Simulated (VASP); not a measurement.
# AlInSb2 in VASP: further runs, part 2 of 2

VASP 6.6.1. Earlier steps stand in the parts before.

## (3) Single point, PBEsol

INCAR

```
  ALGO = Normal
  EDIFF = 1E-6
  ENCUT = 500
  GGA = PS
  GGA_COMPAT = False
  ISIF = 2
  ISMEAR = -1
  LASPH = True
  LCHARG = False
  LREAL = False
  LWAVE = False
  NBANDS = 21
  NELM = 120
  PREC = Accurate
  SIGMA = 0.05
```

KPOINTS

```
k-points
0
Gamma
  6 6 4
```

POSCAR

```
AlInSb2
1.0
    4.5061655400      0.0000000000      0.0000000000
    0.0000000000      4.5061655400      0.0000000000
    0.0000000000      0.0000000000      6.3488229900
Sb In Al
2 1 1
Direct
    0.5000000000      0.0000000000      0.7666346300
    0.0000000000      0.5000000000      0.2333653700
    0.5000000000      0.5000000000      0.5000000000
    0.0000000000      0.0000000000      0.0015750951
```

Potentials or basis: VASP PAW PBE potentials, release 64 (Sb, In_d, Al).

Run with:

```bash
> cat potpaw_PBE.64/Sb/POTCAR potpaw_PBE.64/In_d/POTCAR potpaw_PBE.64/Al/POTCAR > POTCAR
> mpirun -np 1 vasp_std > vasp.out
```

OUTCAR:

```text
EDIFF = 1E-6
   ENCUT = 500
   GGA = PS
   ISIF = 2
   ISMEAR = -1
   LASPH = True
   LREAL = False
   NELM = 120
   PREC = Accurate

 ion  position               nearest neighbor table
   1  0.500  0.000  0.767-   4 2.70   4 2.70   3 2.82   3 2.82
   2  0.000  0.500  0.233-   4 2.69   4 2.69   3 2.82   3 2.82
   3  0.500  0.500  0.500-   1 2.82   2 2.82   1 2.82   2 2.82
   4  0.000  0.000  0.002-   2 2.69   2 2.69   1 2.70   1 2.70

  LATTYP: Found a simple tetragonal cell.
 ALAT       =     4.5061655400
 C/A-ratio  =     1.4089191650

  Lattice vectors:

 A1 = (   4.5061655400,   0.0000000000,   0.0000000000)
 A2 = (   0.0000000000,   4.5061655400,   0.0000000000)
 A3 = (   0.0000000000,   0.0000000000,   6.3488229900)

Analysis of symmetry for initial positions (statically):
=====================================================================
 Subroutine PRICEL returns:
 Original cell was already a primitive cell.

 Routine SETGRP: Setting up the symmetry group for a
 simple tetragonal supercell.

 Subroutine GETGRP returns: Found  4 space group operations
 (whereof  4 operations were pure point group operations)
 out of a pool of 16 trial point group operations.

The static configuration has the point symmetry C_2v.

Analysis of symmetry for dynamics (positions and initial velocities):
=====================================================================
 Subroutine PRICEL returns:
 Original cell was already a primitive cell.

 Routine SETGRP: Setting up the symmetry group for a
 simple tetragonal supercell.

 Subroutine GETGRP returns: Found  4 space group operations
 (whereof  4 operations were pure point group operations)
 out of a pool of 16 trial point group operations.

[... 117 lines left out ...]
   EMIN   =  10.00;   EMAX   =-10.00  energy-range for DOS
   EFERMI =   0.00;   METHOD = LEGACY
   ISMEAR =    -1;   SIGMA  =   0.05  broadening in eV -4-tet -1-fermi 0-gaus
   EFERMI_NEDOS =   21; number of points for ismear=-14 and -15
   IALGO  =     38    algorithm
   IMIX   =      4    mixing-type and parameters
     AMIX     =   0.40;   BMIX     =  1.00
     AMIX_MAG =   1.60;   BMIX_MAG =  1.00
  volume/ion in A,a.u.               =      32.23       217.49
  Fermi-wavevector in a.u.,A,eV,Ry     =   0.960056  1.814244 12.540604  0.921708
  Thomas-Fermi vector in A             =   2.089307
   LORBIT       =      0    0 simple, 1 ext, 2 COOP (PROOUT), +10 PAW based schemes
   GGA     = PS    functional components
   LHFCALC =     F    Hartree Fock is set to
   AEXX    =    0.0000 exact exchange contribution
   IVDW    =     0    specifies the selected vdW correction
   LEPSILON=     F    determine dielectric tensor
   LRPA    =     F    only Hartree local field effects (RPA)
 non-spin polarized calculation
  energy-cutoff  :      500.00
  volume of cell :      128.92
 maximum number of plane-waves:      3320
 NGX is ok and might be reduce to    36
   NGX = 17   NGY = 17   NGZ = 23

 number of electron      26.0000011 magnetization

 Free energy of the ion-electron system (eV)
  ---------------------------------------------------
  ext. energy  EPLUGINS =         0.00000000
  ---------------------------------------------------
  free energy    TOTEN  =       -16.52463638 eV

  energy without entropy =      -16.52442451  energy(sigma->0) =      -16.52453045

 E-fermi :   4.8478     XC(G=0):  -8.7438

 val. band max:        4.6308172986   @ k =   0.0000   0.0000   0.0000
 cond. band min:       5.0258277472   @ k =   0.0000   0.0000   0.0000
 fundamental gap:      0.3950104487
 Fermi energy:         4.8478116745

 k-point     1 :       0.0000    0.0000    0.0000
  band No.  band energies     occupation
      1      -9.8029      2.00000
      2      -9.7408      2.00000
      3      -9.7405      2.00000
      4      -9.6881      2.00000
      5      -9.6786      2.00000
      6      -5.9989      2.00000
[... 565 lines left out ...]
     20       9.3452      0.00000
     21      10.9442      0.00000

 [... further k-points ...]

------------------------ aborting loop because EDIFF is reached ----------------------------------------

  FORCE on cell =-STRESS in cart. coord.  units (eV):
  Direction    XX          YY          ZZ          XY          YZ          ZX
  --------------------------------------------------------------------------------------
  -------------------------------------------------------------------------------------
  Total       -0.5580438     -0.4218607     -0.4825555      0.0000000      0.0000000      0.0000000
  in kB       -6.9353976     -5.2429065     -5.9972247      0.0000000      0.0000000      0.0000000
  external PRESSURE =      -6.0585096 kB  Pullay stress =       0.0000000 kB

 VOLUME and BASIS-vectors are now :
 -----------------------------------------------------------------------------
  energy-cutoff  :      500.00
  volume of cell :      128.92
      direct lattice vectors                 reciprocal lattice vectors
     4.506165540  0.000000000  0.000000000     0.221918168  0.000000000  0.000000000
     0.000000000  4.506165540  0.000000000     0.000000000  0.221918168  0.000000000
     0.000000000  0.000000000  6.348822990     0.000000000  0.000000000  0.157509510

 POSITION                                       TOTAL-FORCE (eV/Angst)
 -----------------------------------------------------------------------------------
      2.25308      0.00000      4.86723         0.000000      0.000000      0.002289
      0.00000      2.25308      1.48160         0.000000      0.000000      0.067667
      2.25308      2.25308      3.17441         0.000000      0.000000      0.014265
      0.00000      0.00000      0.01000         0.000000      0.000000     -0.084221
 -----------------------------------------------------------------------------------
    total drift:                                0.000000      0.000000     -0.000003

  FREE ENERGIE OF THE ION-ELECTRON SYSTEM (eV)
  ---------------------------------------------------
  free  energy   TOTEN  =       -16.5246363831 eV

  energy  without entropy=      -16.5244245104  energy(sigma->0) =      -16.52453045
```

stdout:

```text
POSCAR found type information on POSCAR SbInAl
 POSCAR found :  3 types and       4 ions
 scaLAPACK will be used
 -----------------------------------------------------------------------------
|                                                                             |
|                                                                             |
|     You enforced a specific xc type in the INCAR file but a different       |
|     I HOPE YOU KNOW WHAT YOU ARE DOING!                                     |
|                                                                             |
 -----------------------------------------------------------------------------

 LDA part: xc-table for (Slater+PW92), standard interpolation
 POSCAR, INCAR and KPOINTS ok, starting setup
 FFT: planning ... GRIDC
 FFT: planning ... GRID_SOFT
 FFT: planning ... GRID
 WAVECAR not read
 entering main loop
```

It took 89 s on 1 thread of Intel Xeon 8481C, shared host; peak memory 0.32 GiB.

What came out:

```
Free energy            : -16.5246 eV
Pressure               : -0.6 GPa
Largest force          : 0.084 eV/Å
Band gap on the k mesh : 0.40 eV
```

Forces in eV/Å, atoms in the order of the input:
```
Sb   0.000  0.000  0.002
Sb   0.000  0.000  0.068
In   0.000  0.000  0.014
Al   0.000  0.000 -0.084
```

Levels at points of the mesh, in eV from the valence-band top:
```tsv
k point	band 11	band 12	band 13	band 14	band 15	band 16
(0.00, 0.00, 0.00)	-0.18	-0.02	0.00	0.40	1.26	1.33
(0.50, 0.00, 0.00)	-2.63	-1.33	-0.81	1.86	2.45	4.34
(0.00, 0.50, 0.00)	-2.63	-1.28	-0.82	1.90	2.45	4.30
(0.50, 0.50, 0.00)	-2.19	-2.18	-2.07	0.83	1.19	1.23
(0.00, 0.00, 0.50)	-1.67	-1.18	-1.17	1.35	1.60	2.60
(0.50, 0.00, 0.50)	-0.98	-0.90	-0.71	0.60	0.91	3.40
(0.00, 0.50, 0.50)	-1.00	-0.91	-0.72	0.61	0.92	3.44
(0.50, 0.50, 0.50)	-2.83	-2.70	-2.70	3.68	3.89	3.93
```

Caveat: semilocal functionals underestimate gaps, and a narrow one can read as zero; the PAW data sets were made with another functional, which shifts forces and pressure a little; spin-orbit coupling is left out, which moves the levels of the heavy elements.

## (4) Single point, PBEsol

INCAR

```
SYSTEM = AlInSb2
ALGO = Normal ; EDIFF = 1E-6
ENCUT = 500 ; GGA = PS
GGA_COMPAT = .False. ; ISIF = 2
ISMEAR = -1 ; LASPH = .True.
LCHARG = .False. ; LREAL = .False.
LWAVE = .False. ; NBANDS = 21
NELM = 120 ; PREC = Accurate
SIGMA = 0.05
```

KPOINTS

```
k-points
0
Gamma
  6 6 4
  0 0 0
```

Edit POSCAR of step 3 so:

```diff
@@ -11,2 +11,2 @@
     0.5000000000      0.5000000000      0.5000000000
-    0.0000000000      0.0000000000      0.0015750951
+    0.0000000000      0.0000000000     -0.0015750951
```

Run with:

```bash
> cat potpaw_PBE.64/Sb/POTCAR potpaw_PBE.64/In_d/POTCAR potpaw_PBE.64/Al/POTCAR > POTCAR
> mpirun -np 1 vasp_std > vasp.out
```

It took 89 s on 1 thread of Intel Xeon 8481C, shared host; peak memory 0.32 GiB.

It converged, with:

```yaml
Free_energy: -16.5246 eV
Pressure: -0.6 GPa
Largest_force: 0.084 eV/Å
Band_gap_on_the_k_mesh: 0.40 eV
```

Forces on the atoms (eV/Å):
```
Sb   0.000  0.000 -0.068
Sb   0.000  0.000 -0.002
In   0.000  0.000 -0.014
Al   0.000  0.000  0.084
```

Stress tensor (GPa, compression positive):
```
-0.52  0.00  0.00
 0.00 -0.69  0.00
 0.00  0.00 -0.60
```

Levels at points of the mesh, in eV from the valence-band top:
| k point | band 9 | band 10 | band 11 | band 12 | band 13 | band 14 | band 15 | band 16 | band 17 | band 18 |
| --- | --- | --- | --- | --- | --- | --- | --- | --- | --- | --- |
| (0.00, 0.00, 0.00) | -2.28 | -2.26 | -0.18 | -0.02 | 0.00 | 0.40 | 1.26 | 1.33 | 2.98 | 3.00 |
| (0.50, 0.00, 0.00) | -4.60 | -2.86 | -2.63 | -1.28 | -0.82 | 1.90 | 2.45 | 4.30 | 4.35 | 4.47 |
| (0.00, 0.50, 0.00) | -4.56 | -2.87 | -2.63 | -1.33 | -0.81 | 1.86 | 2.45 | 4.34 | 4.35 | 4.49 |
| (0.50, 0.50, 0.00) | -5.58 | -2.30 | -2.19 | -2.18 | -2.07 | 0.83 | 1.19 | 1.23 | 1.78 | 7.77 |
| (0.00, 0.00, 0.50) | -3.16 | -1.71 | -1.67 | -1.18 | -1.17 | 1.35 | 1.60 | 2.60 | 2.90 | 5.21 |
| (0.50, 0.00, 0.50) | -5.34 | -1.25 | -1.00 | -0.91 | -0.72 | 0.61 | 0.92 | 3.44 | 3.61 | 3.71 |
| (0.00, 0.50, 0.50) | -5.30 | -1.30 | -0.98 | -0.90 | -0.71 | 0.60 | 0.91 | 3.40 | 3.61 | 3.75 |
| (0.50, 0.50, 0.50) | -5.47 | -3.02 | -2.83 | -2.70 | -2.70 | 3.68 | 3.89 | 3.93 | 4.04 | 4.28 |

Caveat: semilocal functionals underestimate gaps, and a narrow one can read as zero; the PAW data sets were made with another functional, which shifts forces and pressure a little; spin-orbit coupling is left out, which moves the levels of the heavy elements. A k mesh can miss the band edges.

## (5) The runs side by side

| cell | gap on the mesh (eV) | pressure (GPa) | largest force (eV/Å) |
| --- | --- | --- | --- |
| as given, atomic positions A | 0.40 | -0.6 | 0.03 |
| as given, atomic positions B | 0.40 | -0.6 | 0.08 |
| as given, atomic positions C | 0.40 | -0.6 | 0.08 |

Alike in all rows: task single point; level PBEsol; potentials or basis VASP PAW PBE potentials, release 64 (Sb, In_d, Al); no spin polarisation; k mesh 6 × 6 × 4; cutoff (eV) 500; smearing fermi-dirac 0.05 eV.

Caveats: semilocal functionals underestimate gaps, and a narrow one can read as zero; the PAW data sets were made with another functional, which shifts forces and pressure a little; spin-orbit coupling is left out, which moves the levels of the heavy elements.

Absolute energies hang on the potentials; compare differences alone.
